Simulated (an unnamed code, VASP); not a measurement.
## Cross-check of ZnS (Wurtzite-2H) between VASP and the unnamed code

Aim: how closely do two programs agree when they are given the same cell, functional and k mesh? The cell is taken from a series of runs on this material, whose earlier steps may have relaxed, scaled, displaced or heated it; both programs get it as it stands.

Main program and level: unnamed code; plane waves, with VASP 6.6.1 beside it; PBEsol.

## Step 1: Set-up

The structure is hexagonal, space group P6_3mc (No. 186). The conventional cell has a = 3.811 Å, b = 3.811 Å, c = 6.234 Å, α = 90.00°, β = 90.00°, γ = 120.00°. Nearest to Zn lie 4 S at 2.31 to 2.40 Å. Nearest to S lie 4 Zn at 2.31 to 2.40 Å. Farther neighbours and most contacts between anions are not listed.

As a file:

```
Zn S
1.0
     3.81100    0.00000    0.00000
    -1.90550    3.30042    0.00000
     0.00000    0.00000    6.23400
Zn S
2 2
Direct
  0.33333 0.66667 0.00000
  0.66667 0.33333 0.50000
  0.33333 0.66667 0.38500
  0.66667 0.33333 0.88500
```

## Step 2: VASP: dielectric response, PBEsol

The response to a field tests empty states and converges slowly with the mesh.

Lines of VASP's logs that name or quote its potential files are left out.

Contents of INCAR:

```
SYSTEM = ZnS
PREC = Accurate
ENCUT = 400
EDIFF = 1E-08
NELM = 120
ISMEAR = 0
SIGMA = 0.01
LREAL = .FALSE.
ALGO = Normal
GGA = PS
NBANDS = 24
LORBIT = 11
LWAVE = .FALSE.
LCHARG = .FALSE.
ISIF = 2
LEPSILON = .TRUE.
LASPH = .TRUE.
GGA_COMPAT = .FALSE.
EFERMI = MIDGAP
KPAR = 2
```

Contents of POSCAR:

```
ZnS
1.0
    3.8110000000      0.0000000000      0.0000000000
   -1.9055000000      3.3004228138      0.0000000000
    0.0000000000      0.0000000000      6.2340000000
Zn S
2 2
Direct
    0.3333333334      0.6666666668      0.0000000000
    0.6666666668      0.3333333334      0.5000000000
    0.3333333334      0.6666666668      0.3850000000
    0.6666666668      0.3333333334      0.8850000000
```

Contents of KPOINTS:

```
Automatic mesh
0
Gamma
7 7 4
0 0 0
```

Potentials, in the order of the species: Zn and S (PBE family, release 64).

Launch:

```console
$ mpirun -np 2 vasp_std
```

Numbers of over 12 decimals in the logs are rounded to 6 here.

Output:

```text
[banner, memory and clock lines left out]
running    2 mpi-ranks, on    1 nodes
 distrk:  each k-point on    1 cores,    2 groups
 distr:  one band on    1 cores,    1 groups

 POSCAR found type information on POSCAR ZnS
 POSCAR found :  2 types and       4 ions
|                                                                             |
|               ----> ADVICE to this user running VASP <----                  |
|                                                                             |
|     You enforced a specific xc type in the INCAR file but a different       |
|     [... a line on the potential file left out ...]
|     I HOPE YOU KNOW WHAT YOU ARE DOING!                                     |
|                                                                             |

 LDA part: xc-table for (Slater+PW92), standard interpolation
 POSCAR, INCAR and KPOINTS ok, starting setup
 FFT: planning ... GRIDC
 FFT: planning ... GRID_SOFT
 FFT: planning ... GRID
 WAVECAR not read
 entering main loop
       N       E                     dE             d eps       ncg     rms          rms(c)
DAV:   1     0.206922939192E+03    0.20692E+03   -0.14927E+04  1152   0.150E+03
DAV:   2     0.182002158030E+01   -0.20510E+03   -0.19903E+03  1240   0.322E+02
DAV:   3    -0.156244528321E+02   -0.17444E+02   -0.17359E+02  1464   0.100E+02
DAV:   4    -0.159457540016E+02   -0.32130E+00   -0.32117E+00  1320   0.140E+01
DAV:   5    -0.159518378813E+02   -0.60839E-02   -0.60833E-02  1496   0.184E+00    0.960E+00
DAV:   6    -0.151378403141E+02    0.81400E+00   -0.19952E+00  1624   0.432E+01    0.739E+00
DAV:   7    -0.151503402921E+02   -0.12500E-01   -0.14861E+00  1264   0.726E+00    0.325E+00
DAV:   8    -0.151372768579E+02    0.13063E-01   -0.52248E-02  1584   0.285E+00    0.929E-01
DAV:   9    -0.151369036057E+02    0.37325E-03   -0.14101E-02  1616   0.197E+00    0.222E-01
DAV:  10    -0.151370132853E+02   -0.10968E-03   -0.83873E-04  1496   0.346E-01    0.134E-01
DAV:  11    -0.151371442877E+02   -0.13100E-03   -0.23355E-04  1288   0.159E-01    0.876E-02
DAV:  12    -0.151371398821E+02    0.44056E-05   -0.43965E-05  1472   0.129E-01    0.985E-03
DAV:  13    -0.151371421673E+02   -0.22852E-05   -0.60983E-06  1336   0.155E-02    0.369E-03
DAV:  14    -0.151371420693E+02    0.97927E-07   -0.51986E-07  1384   0.571E-03    0.284E-03
DAV:  15    -0.151371420278E+02    0.41581E-07   -0.72265E-08  1592   0.224E-03    0.163E-03
DAV:  16    -0.151371420166E+02    0.11161E-07   -0.11164E-08   928   0.120E-03    0.539E-04
DAV:  17    -0.151371420066E+02    0.99667E-08   -0.23666E-09   784   0.319E-04
   1 F= -.15137142E+02 E0= -.15137142E+02  d E =0.000000E+00
 Linear response reoptimize wavefunctions to high precision
DAV:   1    -0.151371420036E+02    0.30186E-08   -0.93912E-10   720   0.191E-04
DAV:   2    -0.151371420037E+02   -0.82764E-10   -0.19121E-10   752   0.110E-04
 Linear response G [H, r] |phi>, progress :
  Direction:   1
       N       E                     dE             d eps       ncg     rms
RMM:   1    -0.818902258474E+02   -0.81890E+02    0.45888E+02  2191   0.918E+01
RMM:   2    -0.904301808175E+02   -0.85400E+01   -0.27416E+01  1877   0.345E+01
RMM:   3    -0.910027081977E+02   -0.57253E+00   -0.18446E+00  2057   0.870E+00
RMM:   4    -0.910258634291E+02   -0.23155E-01   -0.91958E-02  2091   0.176E+00
RMM:   5    -0.910269338407E+02   -0.10704E-02   -0.12739E-02  2115   0.453E-01
RMM:   6    -0.910270627746E+02   -0.12893E-03   -0.41899E-03  2116   0.131E-01
RMM:   7    -0.910269119932E+02    0.15078E-03   -0.13572E-03  2134   0.433E-02
RMM:   8    -0.910268754846E+02    0.36509E-04   -0.74258E-04  2150   0.154E-02
RMM:   9    -0.910268391102E+02    0.36374E-04   -0.32659E-04  2139   0.648E-03
RMM:  10    -0.910268225746E+02    0.16536E-04   -0.15546E-04  1770   0.321E-03
RMM:  11    -0.910268128890E+02    0.96855E-05   -0.57330E-05  1550   0.198E-03
RMM:  12    -0.910268080699E+02    0.48191E-05   -0.10939E-05  1429   0.156E-03
RMM:  13    -0.910268090294E+02   -0.95945E-06   -0.35796E-05  1368   0.137E-03
RMM:  14    -0.910268065829E+02    0.24464E-05    0.27550E-05  1344   0.130E-03
RMM:  15    -0.910268054955E+02    0.10875E-05    0.73638E-05  1331   0.126E-03
RMM:  16    -0.910268060090E+02   -0.51349E-06    0.93952E-05  1297   0.124E-03
 Linear response G [H, r] |phi>, progress :
  Direction:   2
       N       E                     dE             d eps       ncg     rms
RMM:   1    -0.965934062659E+02   -0.96593E+02    0.28226E+02  2217   0.887E+01
RMM:   2    -0.102119397354E+03   -0.55260E+01   -0.22202E+01  1855   0.330E+01
RMM:   3    -0.102681396343E+03   -0.56200E+00   -0.14345E+00  2048   0.797E+00
RMM:   4    -0.102712039182E+03   -0.30643E-01   -0.11694E-01  2073   0.164E+00
RMM:   5    -0.102710752071E+03    0.12871E-02   -0.32576E-02  2090   0.442E-01
[...]
RMM:  15    -0.102708525506E+03   -0.23436E-05   -0.56909E-05  1314   0.125E-03
RMM:  16    -0.102708524352E+03    0.11531E-05   -0.29666E-05  1289   0.123E-03
 Linear response G [H, r] |phi>, progress :
  Direction:   3
       N       E                     dE             d eps       ncg     rms
RMM:   1    -0.945500121888E+02   -0.94550E+02    0.31184E+02  2097   0.879E+01
RMM:   2    -0.964878512454E+02   -0.19378E+01   -0.24989E+01  1922   0.317E+01
[...]
RMM:   5    -0.142387819341E+01   -0.44682E-05   -0.33708E-05  2079   0.131E-02
RMM:   6    -0.142387922643E+01   -0.10330E-05   -0.78922E-06  2082   0.461E-03
RMM:   7    -0.142387937828E+01   -0.15185E-06   -0.22286E-06  1984   0.190E-03
RMM:   8    -0.142387941447E+01   -0.36194E-07   -0.68602E-07  1261   0.866E-04
RMM:   9    -0.142387941755E+01   -0.30827E-08   -0.23816E-07  1210   0.445E-04
RMM:  10    -0.142387941634E+01    0.12176E-08    0.52132E-08  1182   0.261E-04
 change of polarisation eV/A/(eV/A) component  2 :    -0.833     2.848    -0.164
 dielectric tensor                  component  2 :    -1.922     7.572    -0.378
 Linear response to external field (no local field effect), progress :
  Direction:   3
       N       E                     dE             d eps       ncg     rms          rms(c)
RMM:   1    -0.114666500538E+01   -0.11467E+01   -0.45238E+00  1638   0.464E+00
RMM:   2    -0.120524432110E+01   -0.58579E-01   -0.31531E-02  2024   0.103E+00
RMM:   3    -0.120638752796E+01   -0.11432E-02   -0.19065E-03  2022   0.195E-01
RMM:   4    -0.120643185673E+01   -0.44329E-04   -0.12584E-04  2042   0.381E-02
RMM:   5    -0.120643355069E+01   -0.16940E-05   -0.24214E-05  2052   0.104E-02
RMM:   6    -0.120643438414E+01   -0.83345E-06   -0.34482E-06  2054   0.337E-03
RMM:   7    -0.120643438455E+01   -0.40801E-09   -0.84344E-07  1903   0.128E-03
RMM:   8    -0.120643440907E+01   -0.24520E-07   -0.15998E-07  1208   0.556E-04
RMM:   9    -0.120643440290E+01    0.61750E-08   -0.20447E-08  1162   0.285E-04
 change of polarisation eV/A/(eV/A) component  3 :    -0.180    -0.164     2.413
 dielectric tensor                  component  3 :    -0.414    -0.378     6.568
 Linear response to external field, progress :
  Direction:   1
       N       E                     dE             d eps       ncg     rms          rms(c)
RMM:   1    -0.114493704244E+01   -0.11449E+01   -0.44188E+00  4057   0.472E+00
RMM:   2    -0.120891455659E+01   -0.63978E-01   -0.33611E-02  5054   0.106E+00    0.205E+00
RMM:   3    -0.113950656273E+01    0.69408E-01   -0.91097E-02  4921   0.128E+00    0.107E+00
RMM:   4    -0.116413314491E+01   -0.24627E-01   -0.75886E-02  5069   0.117E+00    0.283E-01
RMM:   5    -0.118480140729E+01   -0.20668E-01   -0.58694E-03  5105   0.372E-01    0.657E-02
RMM:   6    -0.118605484553E+01   -0.12534E-02   -0.13627E-03  5116   0.173E-01    0.367E-02
RMM:   7    -0.118734998740E+01   -0.12951E-02   -0.10264E-04  5185   0.526E-02    0.676E-03
RMM:   8    -0.118758365568E+01   -0.23367E-03   -0.59727E-06  5200   0.144E-02    0.358E-03
RMM:   9    -0.118755587130E+01    0.27784E-04   -0.14597E-06  5238   0.428E-03    0.148E-03
RMM:  10    -0.118756295230E+01   -0.70810E-05    0.38725E-07  5085   0.275E-03    0.396E-04
RMM:  11    -0.118757114079E+01   -0.81885E-05   -0.86488E-07  5296   0.103E-03    0.139E-04
RMM:  12    -0.118757116051E+01   -0.19717E-07   -0.74759E-07  4712   0.376E-04    0.559E-05
RMM:  13    -0.118757136039E+01   -0.19989E-06   -0.10611E-06  4306   0.214E-04    0.186E-05
RMM:  14    -0.118757088361E+01    0.47678E-06   -0.11771E-06  2952   0.127E-04    0.570E-06
 change of polarisation eV/A/(eV/A) component  1 :     2.226    -0.266     0.000
 dielectric tensor                  component  1 :     6.136    -0.615     0.000
 Linear response to external field, progress :
  Direction:   2
       N       E                     dE             d eps       ncg     rms          rms(c)
RMM:   1    -0.114629315671E+01   -0.11463E+01   -0.44323E+00  4033   0.469E+00
RMM:   2    -0.120881854657E+01   -0.62525E-01   -0.32149E-02  5042   0.105E+00    0.205E+00
RMM:   3    -0.113968381380E+01    0.69135E-01   -0.92061E-02  4941   0.128E+00    0.107E+00
RMM:   4    -0.116404535883E+01   -0.24362E-01   -0.74081E-02  5055   0.116E+00    0.281E-01
RMM:   5    -0.118478425639E+01   -0.20739E-01   -0.52406E-03  5116   0.359E-01    0.570E-02
RMM:   6    -0.118614386087E+01   -0.13596E-02   -0.11177E-03  5145   0.156E-01    0.343E-02
RMM:   7    -0.118737536425E+01   -0.12315E-02   -0.97809E-05  5199   0.494E-02    0.601E-03
RMM:   8    -0.118756971618E+01   -0.19435E-03   -0.24741E-06  5212   0.131E-02    0.325E-03
RMM:   9    -0.118754775711E+01    0.21959E-04    0.70229E-07  5255   0.412E-03    0.117E-03
RMM:  10    -0.118756417942E+01   -0.16422E-04    0.81172E-09  5146   0.233E-03    0.346E-04
RMM:  11    -0.118756979827E+01   -0.56189E-05   -0.68776E-07  5291   0.877E-04    0.120E-04
RMM:  12    -0.118757009131E+01   -0.29303E-06    0.10699E-06  4714   0.333E-04    0.241E-05
RMM:  13    -0.118756953924E+01    0.55207E-06    0.64786E-07  3603   0.164E-04    0.102E-05
RMM:  14    -0.118756930876E+01    0.23048E-06    0.91529E-07  2726   0.117E-04    0.298E-06
 change of polarisation eV/A/(eV/A) component  2 :    -0.469     2.226     0.000
 dielectric tensor                  component  2 :    -1.082     6.136     0.000
 Linear response to external field, progress :
  Direction:   3
       N       E                     dE             d eps       ncg     rms          rms(c)
RMM:   1    -0.114666500538E+01   -0.11467E+01   -0.45238E+00  1638   0.464E+00
RMM:   2    -0.120524421529E+01   -0.58579E-01   -0.31530E-02  2024   0.103E+00    0.204E+00
RMM:   3    -0.114022729266E+01    0.65017E-01   -0.86144E-02  1911   0.123E+00    0.107E+00
RMM:   4    -0.116677960437E+01   -0.26552E-01   -0.71174E-02  2007   0.113E+00    0.289E-01
RMM:   5    -0.118838867314E+01   -0.21609E-01   -0.45309E-03  1996   0.339E-01    0.581E-02
RMM:   6    -0.118892102713E+01   -0.53235E-03   -0.81729E-04  1987   0.130E-01    0.249E-02
RMM:   7    -0.119028140381E+01   -0.13604E-02   -0.71923E-05  2047   0.382E-02    0.986E-03
RMM:   8    -0.119062359541E+01   -0.34219E-03   -0.86537E-06  2034   0.125E-02    0.159E-03
RMM:   9    -0.119060666735E+01    0.16928E-04    0.14095E-07  2063   0.324E-03    0.640E-04
RMM:  10    -0.119062459461E+01   -0.17927E-04    0.98530E-07  1958   0.129E-03    0.297E-04
RMM:  11    -0.119063432253E+01   -0.97279E-05    0.26184E-07  2082   0.470E-04    0.112E-04
RMM:  12    -0.119062995270E+01    0.43698E-05   -0.34947E-08  1875   0.256E-04    0.369E-05
RMM:  13    -0.119063098016E+01   -0.10275E-05    0.18690E-08  1298   0.122E-04    0.125E-05
RMM:  14    -0.119063100106E+01   -0.20900E-07    0.24361E-07  1087   0.973E-05    0.460E-06
 change of polarisation eV/A/(eV/A) component  3 :    -0.179    -0.162     2.227
 dielectric tensor                  component  3 :    -0.413    -0.375     6.140
 Born effective charges drift removed
```

Parts of OUTCAR (step 2):

```text
ion  position               nearest neighbor table
   1  0.333  0.667  0.000-   4 2.31   4 2.31   4 2.31   3 2.40
   2  0.667  0.333  0.500-   3 2.31   3 2.31   3 2.31   4 2.40
   3  0.333  0.667  0.385-   2 2.31   2 2.31   2 2.31   1 2.40
   4  0.667  0.333  0.885-   1 2.31   1 2.31   1 2.31   2 2.40

  LATTYP: Found a hexagonal cell.
 ALAT       =     3.8110000000
 C/A-ratio  =     1.6357911309

 Subroutine GETGRP returns: Found 12 space group operations
 (whereof  6 operations were pure point group operations)

The static configuration has the point symmetry C_3v.
 The point group associated with its full space group is C_6v.

 Found     24 irreducible k-points:

   k-points           NKPTS =     24   k-points in BZ     NKDIM =     24   number of bands    NBANDS=     24

   dimension x,y,z NGX =    28 NGY =   28 NGZ =   42
   dimension x,y,z NGXF=    56 NGYF=   56 NGZF=   84

   ENCUT  =  400.0 eV  29.40 Ry    5.42 a.u.   6.21  6.21 10.17*2*pi/ulx,y,z

   NELECT =      36.0000    total number of electrons

 k-points in reciprocal lattice and weights: Automatic mesh
   0.00000000  0.00000000  0.00000000       0.005
   0.14285714  0.00000000  0.00000000       0.031
   0.28571429  0.00000000  0.00000000       0.031
   0.42857143  0.00000000  0.00000000       0.031
   0.14285714  0.14285714  0.00000000       0.031
   0.28571429  0.14285714  0.00000000       0.061
   0.42857143  0.14285714  0.00000000       0.031
   0.28571429  0.28571429  0.00000000       0.031
   0.00000000  0.00000000  0.25000000       0.010
[...]
0.42857143  0.14285714  0.50000000       0.031
   0.28571429  0.28571429  0.50000000       0.031

 average (electrostatic) potential at core
       1 -36.0393       2 -36.0393       3 -88.6371       4 -88.6371

  Total       -0.3571640     -0.3571640     -1.2677153      0.0000000      0.0000000      0.0000000
  in kB       -7.2979851     -7.2979851    -25.9034134      0.0000000      0.0000000      0.0000000
  external PRESSURE =     -13.4997946 kB  Pullay stress =       0.0000000 kB

  energy-cutoff  :      400.00
  volume of cell :       78.41
      direct lattice vectors                 reciprocal lattice vectors
     3.811000000  0.000000000  0.000000000     0.262398321  0.151495741  0.000000000
    -1.905500000  3.300422814  0.000000000     0.000000000  0.302991482  0.000000000
     0.000000000  0.000000000  6.234000000     0.000000000  0.000000000  0.160410651

 POSITION                                       TOTAL-FORCE (eV/Angst)
 -----------------------------------------------------------------------------------
      0.00000      2.20028      0.00000        -0.000000     -0.000000      0.308593
      1.90550      1.10014      3.11700         0.000000      0.000000      0.308593
      0.00000      2.20028      2.40009        -0.000000     -0.000000     -0.308593
      1.90550      1.10014      5.51709        -0.000000      0.000000     -0.308593
 -----------------------------------------------------------------------------------
    total drift:                               -0.000000     -0.000001      0.000232

 MACROSCOPIC STATIC DIELECTRIC TENSOR (including local field effects in DFT)
 ------------------------------------------------------
           6.136001    -0.000000     0.000000
           0.000000     6.136001     0.000000
           0.000000     0.000000     6.139828
 ------------------------------------------------------

 PIEZOELECTRIC TENSOR (including local field effects)  for field in x, y, z        (C/m^2)
          XX          YY          ZZ          XY          YZ          ZX
  --------------------------------------------------------------------------------
  x     0.00000     0.00000     0.00000     0.00000     0.00000     0.34376
  y     0.00000     0.00000    -0.00000    -0.00000     0.34376     0.00000
  z     0.34164     0.34164    -0.82329     0.00000     0.00000     0.00000

 BORN EFFECTIVE CHARGES (including local field effects) (in |e|, cummulative output)
 ---------------------------------------------------------------------------------
 ion    1
    1     1.95034     0.00000     0.00000
    2     0.00000     1.95034     0.00000
    3     0.00000     0.00000     2.04860
 ion    2
    1     1.95034     0.00000     0.00000
    2     0.00000     1.95034     0.00000
    3    -0.00000     0.00000     2.04860
 ion    3
    1    -1.95034     0.00000     0.00000
    2     0.00000    -1.95034     0.00000
    3     0.00000    -0.00000    -2.04860
 ion    4
    1    -1.95034     0.00000     0.00000
    2     0.00000    -1.95034     0.00000
    3     0.00000     0.00000    -2.04860
```

[end of part 1 of 2]

[Lines on the potential files, build, host, timing and source positions are cut from VASP's logs without a mark.]

[Logs are printed without paths, hosts, clocks, repeated set-up lines and the standing remarks that a program may print on its own settings, such as how far it seeks lower states.]

[Hosts, paths, dates, database ids (printed as entryN), source tags and the programs' standing remarks are cut or masked in the printed files.]

[VASP runs that did not converge can be left out without a line of their own.]
